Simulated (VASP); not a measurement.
# Si (I4/mmm) in VASP: further runs

Runs on Si. Level: PBE. Tasks: single point.

Program: VASP 6.6.1. These are calculated values, not measurements. Logs are shortened: lines on timing, memory, paths and dates and some standing lists are left out, and cuts for length are marked.

## 1. The cell of the first run

Symmetry: I4/mmm, No. 139, tetragonal system. Conventional cell: a = 7.021 Å, b = 7.021 Å, c = 3.450 Å, α = 90.00°, β = 90.00°, γ = 90.00°. Si (site symmetry m2m) has 4 Si at 2.23 to 2.51 Å within 2.9 Å.

## 2. Single point, PBE

INCAR reads:

```
PREC = Accurate
ENCUT = 520
EDIFF = 1E-6
ISMEAR = 0
SIGMA = 0.03
LREAL = F
LASPH = T
NELM = 100
ALGO = Normal
ISIF = 2
LWAVE = F
LCHARG = F
GGA = PE
NBANDS = 16
```

KPOINTS reads:

```
regular mesh
0
Gamma
  12 12 12
```

POSCAR reads:

```
Si
1.0
   -3.5105624357      3.5105624357      1.7249895509
    3.5105624357     -3.5105624357      1.7249895509
    3.5105624357      3.5105624357     -1.7249895509
Si
4
Direct
    0.1788010600      0.1788010600      0.3576021200
    0.8211989400      0.8211989400      0.6423978800
    0.1788010600      0.8211989400      0.0000000000
    0.8211989400      0.1788010600      0.0000000000
```

Potentials or basis: VASP PAW PBE potentials, release 64 (Si).

Command:

```console
$ cat potpaw_PBE.64/Si/POTCAR > POTCAR
$ mpirun -np 1 vasp_std > vasp.out
```

OUTCAR:

```text
PREC = Accurate
   ENCUT = 520
   EDIFF = 1E-6
   ISMEAR = 0
   LREAL = F
   LASPH = T
   NELM = 100
   ISIF = 2
   GGA = PE

 ion  position               nearest neighbor table
   1  0.179  0.179  0.358-   2 2.23   2 2.23   3 2.51   4 2.51
   2  0.821  0.821  0.642-   1 2.23   1 2.23   4 2.51   3 2.51
   3  0.179  0.821  0.000-   4 2.23   4 2.23   2 2.51   1 2.51
   4  0.821  0.179  0.000-   3 2.23   3 2.23   2 2.51   1 2.51

  LATTYP: Found a body centered tetragonal cell.
 ALAT       =     7.0211248714
 C/A-ratio  =     0.4913712781

  Lattice vectors:

 A1 = (  -3.5105624357,   3.5105624357,   1.7249895509)
 A2 = (   3.5105624357,  -3.5105624357,   1.7249895509)
 A3 = (   3.5105624357,   3.5105624357,  -1.7249895509)

Analysis of symmetry for initial positions (statically):
=====================================================================
 Subroutine PRICEL returns:
 Original cell was already a primitive cell.

 Routine SETGRP: Setting up the symmetry group for a
 body centered tetragonal supercell.

 Subroutine GETGRP returns: Found 16 space group operations
 (whereof 16 operations were pure point group operations)
 out of a pool of 16 trial point group operations.

The static configuration has the point symmetry D_4h.

Analysis of symmetry for dynamics (positions and initial velocities):
=====================================================================
 Subroutine PRICEL returns:
 Original cell was already a primitive cell.

 Routine SETGRP: Setting up the symmetry group for a
 body centered tetragonal supercell.

 Subroutine GETGRP returns: Found 16 space group operations
 (whereof 16 operations were pure point group operations)
 out of a pool of 16 trial point group operations.

The dynamic configuration has the point symmetry D_4h.

 Subroutine INISYM returns: Found 16 space group operations
 (whereof 16 operations are pure point group operations),
 and found     1 'primitive' translations

----------------------------------------------------------------------------------------

                                     Primitive cell

  volume of cell :      85.0354

  direct lattice vectors                    reciprocal lattice vectors
    -3.510562436  3.510562436  1.724989551     0.000000000  0.142427320  0.289856828
     3.510562436 -3.510562436  1.724989551     0.142427320  0.000000000  0.289856828
[... 82 lines left out ...]
   ICHARG =      2    charge: 1-file 2-atom 10-const
   ISPIN  =      1    spin polarized calculation?
   LNONCOLLINEAR =      F non collinear calculations
   LSORBIT =      F    spin-orbit coupling
   LASPH  =      T    aspherical Exc in radial PAW
   ENCUT  =  520.0 eV  38.22 Ry    6.18 a.u.   9.77  9.77  9.77*2*pi/ulx,y,z
   NELM   =    100;   NELMIN=  2; NELMDL= -5     # of ELM steps
   EDIFF  = 0.1E-05   stopping-criterion for ELM
   LREAL  =      F    real-space projection
[... 7 lines left out ...]
   TEBEG  =    0.0;   TEEND  =   0.0 temperature during run
   PSTRESS=    0.0 pullay stress
   NELECT =      16.0000    total number of electrons
   NUPDOWN=      -1.0000    fix difference up-down
   EMIN   =  10.00;   EMAX   =-10.00  energy-range for DOS
   EFERMI =   0.00;   METHOD = LEGACY
   ISMEAR =     0;   SIGMA  =   0.03  broadening in eV -4-tet -1-fermi 0-gaus
   EFERMI_NEDOS =   21; number of points for ismear=-14 and -15
   IALGO  =     38    algorithm
   IMIX   =      4    mixing-type and parameters
     AMIX     =   0.40;   BMIX     =  1.00
     AMIX_MAG =   1.60;   BMIX_MAG =  1.00
  volume/ion in A,a.u.               =      21.26       143.46
  Fermi-wavevector in a.u.,A,eV,Ry     =   0.938098  1.772748 11.973506  0.880028
  Thomas-Fermi vector in A             =   2.065276
   LORBIT       =      0    0 simple, 1 ext, 2 COOP (PROOUT), +10 PAW based schemes
   GGA     = PE    functional components
   LHFCALC =     F    Hartree Fock is set to
   AEXX    =    0.0000 exact exchange contribution
   IVDW    =     0    specifies the selected vdW correction
   LEPSILON=     F    determine dielectric tensor
   LRPA    =     F    only Hartree local field effects (RPA)
 non-spin polarized calculation
 Gauss-broadening in eV      SIGMA  =   0.03
  energy-cutoff  :      520.00
  volume of cell :       85.04
 maximum number of plane-waves:      2323
   NGX = 19   NGY = 19   NGZ = 19

 number of electron      16.0000000 magnetization

 Free energy of the ion-electron system (eV)
  ---------------------------------------------------
  ext. energy  EPLUGINS =         0.00000000
  ---------------------------------------------------
  free energy    TOTEN  =       -20.44580294 eV

  energy without entropy =      -20.44562042  energy(sigma->0) =      -20.44571168

 E-fermi :   5.5998     XC(G=0):  -9.0710

 val. band max:        5.5896408154   @ k =   0.3333   0.2500   0.1667
 cond. band min:       5.6340008464   @ k =   0.3333   0.1667   0.1667
 fundamental gap:      0.0443600310
 Fermi energy:         5.5998390065

 k-point     1 :       0.0000    0.0000    0.0000
  band No.  band energies     occupation
      1      -6.6570      2.00000
      2      -3.5181      2.00000
      3      -0.2800      2.00000
      4      -0.2800      2.00000
      5       1.6204      2.00000
      6       4.9687      2.00000
[... 433 lines left out ...]
      3      -0.9962      2.00000
      4       0.8835      2.00000
      5       1.6896      2.00000
      6       2.4769      2.00000
[... 8 lines left out ...]
     15      12.1344      0.00000
     16      12.7138      0.00000

 [... further k-points ...]

------------------------ aborting loop because EDIFF is reached ----------------------------------------

  FORCE on cell =-STRESS in cart. coord.  units (eV):
  Direction    XX          YY          ZZ          XY          YZ          ZX
  --------------------------------------------------------------------------------------
  -------------------------------------------------------------------------------------
  Total       -3.0470760     -3.0470760     12.3789822      0.0000000      0.0000000      0.0000000
  in kB      -57.4108533    -57.4108533    233.2360386      0.0000000      0.0000000      0.0000000
  external PRESSURE =      39.4714440 kB  Pullay stress =       0.0000000 kB

 VOLUME and BASIS-vectors are now :
 -----------------------------------------------------------------------------
  energy-cutoff  :      520.00
  volume of cell :       85.04
      direct lattice vectors                 reciprocal lattice vectors
    -3.510562436  3.510562436  1.724989551     0.000000000  0.142427320  0.289856828
     3.510562436 -3.510562436  1.724989551     0.142427320  0.000000000  0.289856828
     3.510562436  3.510562436 -1.724989551     0.142427320  0.142427320  0.000000000

 POSITION                                       TOTAL-FORCE (eV/Angst)
 -----------------------------------------------------------------------------------
      1.25538      1.25538     -0.00000        -1.248097     -1.248097      0.000000
      2.25518      2.25518      1.72499         1.248097      1.248097     -0.000000
      2.25518     -2.25518      1.72499         1.248097     -1.248097     -0.000000
     -2.25518      2.25518      1.72499        -1.248097      1.248097     -0.000000
 -----------------------------------------------------------------------------------
    total drift:                               -0.000000     -0.000000      0.000000

  FREE ENERGIE OF THE ION-ELECTRON SYSTEM (eV)
  ---------------------------------------------------
  free  energy   TOTEN  =       -20.4458029352 eV

  energy  without entropy=      -20.4456204235  energy(sigma->0) =      -20.44571168
```

Run time: 1.7 min. Hardware: 1 thread of Intel Xeon 6975P-C (Granite Rapids), shared host; peak memory 0.33 GiB.

What came out:

```
Free energy            : -20.4458 eV
Pressure               : 3.9 GPa
Largest force          : 1.765 eV/Å
Band gap on the k mesh : zero (band 8 reaches 5.84 eV, above the bottom of band 9 at 5.22 eV)
```

Forces in eV/Å, atoms in the order of the input:
```
Si  -1.248 -1.248  0.000
Si   1.248  1.248  0.000
Si   1.248 -1.248  0.000
Si  -1.248  1.248  0.000
```

Stress tensor (GPa, compression positive):
```
-5.74  0.00  0.00
 0.00 -5.74  0.00
 0.00  0.00 23.32
```

Caveat: forces of over 1 eV/Å act on the atoms, so gaps and moduli don't describe the material at rest.

## 3. Single point, PBE

INCAR reads:

```
ALGO = Normal
EDIFF = 1E-6
ENCUT = 520
GGA = PE
ISIF = 2
ISMEAR = 0
LASPH = T
LCHARG = F
LREAL = F
LWAVE = F
NBANDS = 16
NELM = 60
PREC = Accurate
SIGMA = 0.03
```

KPOINTS reads:

```
k-points
0
Gamma
  12 12 12
```

POSCAR reads:

```
Si
1.0
   -3.4191676897      3.4191676897      1.8184403928
    3.4191676897     -3.4191676897      1.8184403928
    3.4191676897      3.4191676897     -1.8184403928
Si
4
Direct
    0.1788010600      0.1788010600      0.3576021200
    0.8211989400      0.8211989400      0.6423978800
    0.1788010600      0.8211989400      0.0000000000
    0.8211989400      0.1788010600      0.0000000000
```

Potentials or basis: VASP PAW PBE potentials, release 64 (Si).

Command:

```console
$ cat potpaw_PBE.64/Si/POTCAR > POTCAR
$ mpirun -np 1 vasp_std > vasp.out
```

Wall time 96 s (1 thread of Intel Xeon 6975P-C (Granite Rapids), shared host); peak memory 0.33 GiB.

The run converged. Its results:

| Quantity | Value |
| --- | --- |
| Free energy | -21.0683 eV |
| Pressure | 2.2 GPa |
| Largest force | 0.904 eV/Å |
| Band gap on the k mesh | zero (filled and empty bands touch) |

Forces on the atoms (eV/Å):
```
Si  -0.639 -0.639  0.000
Si   0.639  0.639  0.000
Si   0.639 -0.639  0.000
Si  -0.639  0.639  0.000
```

Stress tensor (GPa, compression positive):
```
-2.89  0.00  0.00
 0.00 -2.89  0.00
 0.00  0.00 12.25
```

Levels at points of the mesh, in eV from the Fermi level:
```csv
k point,band 4,band 5,band 6,band 7,band 8,band 9,band 10,band 11,band 12,band 13
"(0.00, 0.00, 0.00)",-5.62,-3.76,-1.04,-1.04,-0.46,1.11,1.11,2.19,2.85,2.85
"(0.50, 0.00, 0.00)",-6.37,-4.37,-3.47,-2.23,-1.67,0.75,2.01,2.83,3.36,3.79
"(0.50, 0.50, 0.00)",-4.98,-2.98,-2.25,-1.43,-1.13,1.81,2.35,2.56,3.53,4.72
"(0.50, 0.50, 0.50)",-5.01,-2.25,-0.18,-0.18,0.01,1.26,2.64,2.67,4.27,4.86
```
